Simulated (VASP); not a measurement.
# PH6NO4 (Fdd2) in VASP: electric field gradients with r2SCAN

Aim: the electric field gradients of PH6NO4 with r2SCAN.

All numbers are computed with VASP 6.6.1; they aren't measurements. Logs are shortened: lines on timing, memory, paths and dates and some standing lists are left out, and cuts for length are marked.

## Step 1: The cell of the first run

It takes space group Fdd2 (No. 43, orthorhombic). Conventional cell: a = 10.592 Å, b = 10.687 Å, c = 7.752 Å, α = 90.00°, β = 90.00°, γ = 90.00°. H (site symmetry 1) has 1 N at 1.04 Å within 1.4 Å. H (site symmetry 1) has 1 N at 1.04 Å within 1.4 Å. Within 1.5 Å of H (site symmetry 1) lie 2 O at 1.06 to 1.43 Å. Within 2.0 Å of P (site symmetry 2) lie 4 O at 1.53 to 1.59 Å. Within 1.4 Å of N (site symmetry 2) lie 4 H at 1.04 Å. O (site symmetry 1) has 1 H at 1.06 Å within 1.4 Å. Within 2.0 Å of O (site symmetry 1) lie 2 H at 1.43 to 1.91 Å and 1 P at 1.53 Å.

## Step 2: Electric field gradients, r2SCAN

File POSCAR:

```
PH6NO4
1.0
    0.0000000000      5.3433120000      3.8761230000
    5.2961230000      0.0000000000      3.8761230000
    5.2961230000      5.3433120000      0.0000000000
H P N O
12 2 2 8
Direct
    0.8092830000      0.8440900000      0.7865290000
    0.4408540000      0.4086780000      0.6870710000
    0.8440900000      0.8092830000      0.5600980000
    0.4086780000      0.4408540000      0.4633970000
    0.7866030000      0.5629290000      0.8413220000
    0.4634710000      0.6899020000      0.4407170000
    0.5629290000      0.7866030000      0.8091460000
    0.6899020000      0.4634710000      0.4059100000
    0.1470040000      0.5970380000      0.2699720000
    0.5970380000      0.1470040000      0.9859860000
    0.9800280000      0.2640140000      0.1029960000
    0.2640140000      0.9800280000      0.6529620000
    0.2408560000      0.2408560000      0.2591440000
    0.9908560000      0.9908560000      0.0091440000
    0.7513810000      0.7513810000      0.7486190000
    0.5013810000      0.5013810000      0.4986190000
    0.2786000000      0.4470840000      0.2852990000
    0.9727990000      0.8011350000      0.2623660000
    0.4470840000      0.2786000000      0.9890170000
    0.8011350000      0.9727990000      0.9637000000
    0.2863000000      0.9876340000      0.4488650000
    0.9647010000      0.2609830000      0.9714000000
    0.9876340000      0.2863000000      0.2772010000
    0.2609830000      0.9647010000      0.8029160000
```

File INCAR.step1:

```
SYSTEM = PH6NO4
ALGO = Normal
EDIFF = 1E-4
ENCUT = 520
GGA = PE
ISMEAR = -1
LASPH = .True.
LCHARG = .False.
LREAL = Auto
LWAVE = .True.
NBANDS = 58
NELM = 100
PREC = Accurate
SIGMA = 0.02
```

File INCAR.step2:

```
SYSTEM = PH6NO4
ALGO = Normal
EDIFF = 1E-8
ENCUT = 520
ISIF = 2
ISMEAR = -1
ISTART = 1
LASPH = .True.
LCHARG = .False.
LEFG = .True.
LMIXTAU = .True.
LREAL = Auto
LWAVE = .False.
METAGGA = R2SCAN
NBANDS = 58
NELM = 100
PREC = Accurate
SIGMA = 0.02
```

File KPOINTS:

```
k-points
0
Gamma
  4 4 4
  0 0 0
```

Potentials or basis: VASP PAW PBE potentials, release 64 (H, P, N, O).

Command:

```console
$ cat potpaw_PBE.64/H/POTCAR potpaw_PBE.64/P/POTCAR potpaw_PBE.64/N/POTCAR potpaw_PBE.64/O/POTCAR > POTCAR
$ cp INCAR.step1 INCAR
$ mpirun -np 1 vasp_std > vasp.out
$ cp INCAR.step2 INCAR
$ mpirun -np 1 vasp_std > vasp.out
```

OUTCAR:

```text
SYSTEM = PH6NO4
   EDIFF = 1E-8
   ENCUT = 520
   ISIF = 2
   ISMEAR = -1
   ISTART = 1
   LASPH = .True.
   LREAL = Auto
   METAGGA = R2SCAN
   NELM = 100
   PREC = Accurate

 ion  position               nearest neighbor table
   1  0.809  0.844  0.787-  15 1.04
   2  0.441  0.409  0.687-  16 1.04
   3  0.844  0.809  0.560-  15 1.04
   4  0.409  0.441  0.463-  16 1.04
   5  0.787  0.563  0.841-  15 1.04
   6  0.463  0.690  0.441-  16 1.04
   7  0.563  0.787  0.809-  15 1.04
   8  0.690  0.463  0.406-  16 1.04
   9  0.147  0.597  0.270-  17 1.06
  10  0.597  0.147  0.986-  19 1.06
  11  0.980  0.264  0.103-  22 1.06
  12  0.264  0.980  0.653-  24 1.06
  13  0.241  0.241  0.259-  21 1.53  23 1.53  17 1.59  19 1.59
  14  0.991  0.991  0.009-  20 1.53  18 1.53  24 1.59  22 1.59
  15  0.751  0.751  0.749-   5 1.04   7 1.04   1 1.04   3 1.04
  16  0.501  0.501  0.499-   4 1.04   2 1.04   6 1.04   8 1.04
  17  0.279  0.447  0.285-   9 1.06  13 1.59
  18  0.973  0.801  0.262-  14 1.53
  19  0.447  0.279  0.989-  10 1.06  13 1.59
  20  0.801  0.973  0.964-  14 1.53
  21  0.286  0.988  0.449-  13 1.53
  22  0.965  0.261  0.971-  11 1.06  14 1.59
  23  0.988  0.286  0.277-  13 1.53
  24  0.261  0.965  0.803-  12 1.06  14 1.59

  LATTYP: Found a face centered orthorhombic cell.
 ALAT       =     7.7522460000
 B/A-ratio  =     1.3663454436
 C/A-ratio  =     1.3785197219

  Lattice vectors:

 A1 = (   5.2961230000,   5.3433120000,   0.0000000000)
 A2 = (   0.0000000000,   5.3433120000,   3.8761230000)
 A3 = (   5.2961230000,   0.0000000000,   3.8761230000)

Analysis of symmetry for initial positions (statically):
=====================================================================
 Subroutine PRICEL returns:
 Original cell was already a primitive cell.

 Routine SETGRP: Setting up the symmetry group for a
 face centered orthorhombic supercell.

 Subroutine GETGRP returns: Found  4 space group operations
 (whereof  2 operations were pure point group operations)
 out of a pool of  8 trial point group operations.

The static configuration has the point symmetry C_2 .
 The point group associated with its full space group is C_2v.

Analysis of symmetry for dynamics (positions and initial velocities):
=====================================================================
 Subroutine PRICEL returns:
 Original cell was already a primitive cell.

 Routine SETGRP: Setting up the symmetry group for a
 face centered orthorhombic supercell.

 Subroutine GETGRP returns: Found  4 space group operations
 (whereof  2 operations were pure point group operations)
 out of a pool of  8 trial point group operations.

The dynamic configuration has the point symmetry C_2 .
 The point group associated with its full space group is C_2v.

 Subroutine INISYM returns: Found  4 space group operations
 (whereof  2 operations are pure point group operations),
 and found     1 'primitive' translations

----------------------------------------------------------------------------------------

                                     Primitive cell

  volume of cell :     219.3796

  direct lattice vectors                    reciprocal lattice vectors
     0.000000000  5.343312000  3.876123000    -0.094408683  0.093574921  0.128994875
     5.296123000  0.000000000  3.876123000     0.094408683 -0.093574921  0.128994875
     5.296123000  5.343312000  0.000000000     0.094408683  0.093574921 -0.128994875

  length of vectors
     6.601159947  6.563021282  7.523290634     0.185226734  0.185226734  0.185226734

  position of ions in fractional coordinates (direct lattice)
     0.809283000  0.844090000  0.786529000
     0.440854000  0.408678000  0.687071000
     0.844090000  0.809283000  0.560098000
     0.408678000  0.440854000  0.463397000
     0.786603000  0.562929000  0.841322000
     0.463471000  0.689902000  0.440717000
[... 16 lines left out ...]
     0.987634000  0.286300000  0.277201000
     0.260983000  0.964701000  0.802916000

[... 96 lines left out ...]
   NFREE  =      0    steps in history (QN), initial steepest desc. (CG)
   ISIF   =      2    stress and relaxation
   ISYM   =      2    0-nonsym 1-usesym 2-fastsym
   POTIM  = 0.5000    time-step for ionic-motion
   TEBEG  =    0.0;   TEEND  =   0.0 temperature during run
   PSTRESS=    0.0 pullay stress
   NELECT =      80.0000    total number of electrons
   NUPDOWN=      -1.0000    fix difference up-down
   EMIN   =  10.00;   EMAX   =-10.00  energy-range for DOS
   EFERMI =   0.00;   METHOD = LEGACY
   ISMEAR =    -1;   SIGMA  =   0.02  broadening in eV -4-tet -1-fermi 0-gaus
   EFERMI_NEDOS =   21; number of points for ismear=-14 and -15
   IALGO  =     38    algorithm
   IMIX   =      4    mixing-type and parameters
     AMIX     =   0.40;   BMIX     =  1.00
     AMIX_MAG =   1.60;   BMIX_MAG =  1.00
  volume/ion in A,a.u.               =       9.14        61.69
  Fermi-wavevector in a.u.,A,eV,Ry     =   1.169606  2.210234 18.612461  1.367977
  Thomas-Fermi vector in A             =   2.306076
   LORBIT       =      0    0 simple, 1 ext, 2 COOP (PROOUT), +10 PAW based schemes
   METAGGA = R2SCAN    functional components
   LHFCALC =     F    Hartree Fock is set to
   AEXX    =    0.0000 exact exchange contribution
   IVDW    =     0    specifies the selected vdW correction
   LEPSILON=     F    determine dielectric tensor
   LRPA    =     F    only Hartree local field effects (RPA)
 non-spin polarized calculation
  energy-cutoff  :      520.00
  volume of cell :      219.38
 maximum number of plane-waves:      5917
 NGX is ok and might be reduce to    50
   NGX = 25   NGY = 25   NGZ = 27

 number of electron      80.0000006 magnetization

 Free energy of the ion-electron system (eV)
  ---------------------------------------------------
  ext. energy  EPLUGINS =         0.00000000
  ---------------------------------------------------
  free energy    TOTEN  =      -156.13407021 eV

  energy without entropy =     -156.13407021  energy(sigma->0) =     -156.13407021

 E-fermi :  -0.9412     XC(G=0):  -8.7739

 val. band max:       -1.3810224659   @ k =   0.0000   0.5000   0.5000
 cond. band min:       4.5004666274   @ k =   0.0000   0.0000   0.0000
 fundamental gap:      5.8814890933
 Fermi energy:        -0.9412378733

 k-point     1 :       0.0000    0.0000    0.0000
  band No.  band energies     occupation
      1     -22.7827      2.00000
      2     -22.1912      2.00000
      3     -20.8923      2.00000
      4     -20.8092      2.00000
      5     -20.2952      2.00000
      6     -19.6376      2.00000
[... 979 lines left out ...]
     51       9.2789      0.00000
     52       9.2789      0.00000
 [bands above 52 left out]

------------------------ aborting loop because EDIFF is reached ----------------------------------------

  FORCE on cell =-STRESS in cart. coord.  units (eV):
  Direction    XX          YY          ZZ          XY          YZ          ZX
  --------------------------------------------------------------------------------------
  -------------------------------------------------------------------------------------
  Total       -5.8419165     -6.7855053     -4.9336070      0.0000000      0.0000000      0.0000000
  in kB      -42.6648069    -49.5560448    -36.0312218      0.0000000      0.0000000      0.0000000
  external PRESSURE =     -42.7506912 kB  Pullay stress =       0.0000000 kB

 VOLUME and BASIS-vectors are now :
 -----------------------------------------------------------------------------
  energy-cutoff  :      520.00
  volume of cell :      219.38
      direct lattice vectors                 reciprocal lattice vectors
     0.000000000  5.343312000  3.876123000    -0.094408683  0.093574921  0.128994875
     5.296123000  0.000000000  3.876123000     0.094408683 -0.093574921  0.128994875
     5.296123000  5.343312000  0.000000000     0.094408683  0.093574921 -0.128994875

 POSITION                                       TOTAL-FORCE (eV/Angst)
 -----------------------------------------------------------------------------------
      8.63596      8.52692      6.40868        -0.160409     -0.121796     -0.106991
      5.80322      6.02686      3.29289        -0.166029     -0.196019      0.212081
      7.25241      7.50301      6.40868         0.160409      0.121796     -0.106991
      4.78902      4.65977      3.29289         0.166029      0.196019      0.212081
      7.43709      8.69851      5.23095         0.166029     -0.196019      0.212081
      5.98790      4.83136      4.47062        -0.160409      0.121796     -0.106991
[... 16 lines left out ...]
      2.98437      6.75841      4.93792        -0.170158      0.601997      0.376715
      9.36152      5.68474      4.75090         0.223454     -0.340412     -0.377362
 -----------------------------------------------------------------------------------
    total drift:                                0.000006     -0.000004     -0.003777

  FREE ENERGIE OF THE ION-ELECTRON SYSTEM (eV)
  ---------------------------------------------------
  free  energy   TOTEN  =      -156.1340702135 eV

  energy  without entropy=     -156.1340702134  energy(sigma->0) =     -156.13407021

 Electric field gradients (V/A^2)
---------------------------------------------------------------------
 ion       V_xx      V_yy      V_zz      V_xy      V_xz      V_yz
---------------------------------------------------------------------
   1       3.584    -3.577    -0.007    12.330    15.201    11.262
   2      -3.865     3.552     0.313    12.716   -11.765   -15.800
   3       3.584    -3.577    -0.008    12.331   -15.202   -11.264
   4      -3.864     3.552     0.313    12.715    11.763    15.798
   5      -3.864     3.552     0.313   -12.717    11.764   -15.800
   6       3.584    -3.576    -0.008   -12.332    15.202   -11.264
[... 16 lines left out ...]
  23     -28.724    51.492   -22.768   -10.117   -13.539    60.208
  24      56.260   -16.229   -40.031    30.542   -78.179    13.159
---------------------------------------------------------------------

 Electric field gradients after diagonalization (V/A^2)
 (convention: |V_zz| > |V_xx| > |V_yy|)
----------------------------------------------------------------------
 ion       V_xx      V_yy      V_zz     asymmetry (V_yy - V_xx)/ V_zz
----------------------------------------------------------------------
   1     -13.574   -12.823    26.398       0.028
   2     -14.013   -13.397    27.410       0.022
   3     -13.577   -12.823    26.400       0.029
   4     -14.011   -13.396    27.407       0.022
   5     -14.012   -13.398    27.410       0.022
   6     -13.576   -12.824    26.400       0.028
[... 16 lines left out ...]
  23     -58.088   -29.071    87.159       0.333
  24     -93.022   -10.442   103.464       0.798
----------------------------------------------------------------------

           NMR quadrupolar parameters

 Cq : quadrupolar parameter    Cq=e*Q*V_zz/h
 eta: asymmetry parameters     (V_yy - V_xx)/ V_zz
 Q  : nuclear electric quadrupole moment in mb (millibarn)
----------------------------------------------------------------------
 ion       Cq(MHz)       eta       Q (mb)
----------------------------------------------------------------------
   1       0.064       0.028       1.000
   2       0.066       0.022       1.000
   3       0.064       0.029       1.000
   4       0.066       0.022       1.000
   5       0.066       0.022       1.000
   6       0.064       0.028       1.000
[... 16 lines left out ...]
  23       0.211       0.333       1.000
  24       0.250       0.798       1.000
----------------------------------------------------------------------
```

Wall time 33 min (1 thread of Intel Xeon Platinum 8259CL at 2.50GHz (Skylake/Cascade Lake), shared host); peak memory 0.49 GiB.

What came out:

```
Free energy                             : -156.1341 eV
Pressure                                : -4.3 GPa
Largest force                           : 0.730 eV/Å
Band gap on the k mesh                  : 5.88 eV (least direct gap 5.90 eV)
Largest electric field gradient by atom : H +26.4, +27.4, +13.7 (each value once); P -38.7; N +2.8; O +103.5, +87.2 (each value once) V/Å²
```

Forces on the atoms (eV/Å):
```
H   -0.160 -0.122 -0.107
H   -0.166 -0.196  0.212
H    0.160  0.122 -0.107
H    0.166  0.196  0.212
H    0.166 -0.196  0.212
H   -0.160  0.122 -0.107
H   -0.166  0.196  0.212
H    0.160 -0.122 -0.107
H   -0.109  0.248  0.000
H    0.109 -0.248  0.000
H   -0.109 -0.248  0.000
H    0.109  0.248  0.000
P    0.000  0.000 -0.085
P    0.000  0.000 -0.085
N    0.000  0.000 -0.124
N    0.000  0.000 -0.124
O   -0.223 -0.340 -0.377
O   -0.170 -0.602  0.377
O    0.223  0.340 -0.377
O    0.170  0.602  0.377
O    0.170 -0.602  0.377
O   -0.223  0.340 -0.377
O   -0.170  0.602  0.377
O    0.223 -0.340 -0.377
```

Electric field gradients, principal values (V/Å²):
```csv
atom,least,middle,greatest (by size)
1 H,-12.823,-13.574,26.398
2 H,-13.397,-14.013,27.410
3 H,-12.823,-13.577,26.400
4 H,-13.396,-14.011,27.407
5 H,-13.398,-14.012,27.410
6 H,-12.824,-13.576,26.400
7 H,-13.398,-14.012,27.409
8 H,-12.824,-13.576,26.401
9 H,-5.748,-7.924,13.672
10 H,-5.748,-7.925,13.673
11 H,-5.747,-7.924,13.672
12 H,-5.748,-7.924,13.672
13 P,10.658,28.074,-38.732
14 P,10.657,28.074,-38.731
15 N,-1.342,-1.415,2.757
16 N,-1.342,-1.417,2.759
17 O,-10.442,-93.023,103.464
18 O,-29.074,-58.084,87.158
19 O,-10.444,-93.018,103.463
20 O,-29.073,-58.088,87.161
21 O,-29.071,-58.085,87.156
22 O,-10.444,-93.022,103.466
23 O,-29.071,-58.088,87.159
24 O,-10.442,-93.022,103.464
```

Caveat: the cell stands under tension; without QUAD_EFG the Cq values of the log hold for a quadrupole moment of 1 mb, not for the nuclei; the PAW data sets were made with another functional, which shifts forces and pressure a little. A k mesh can miss the band edges.
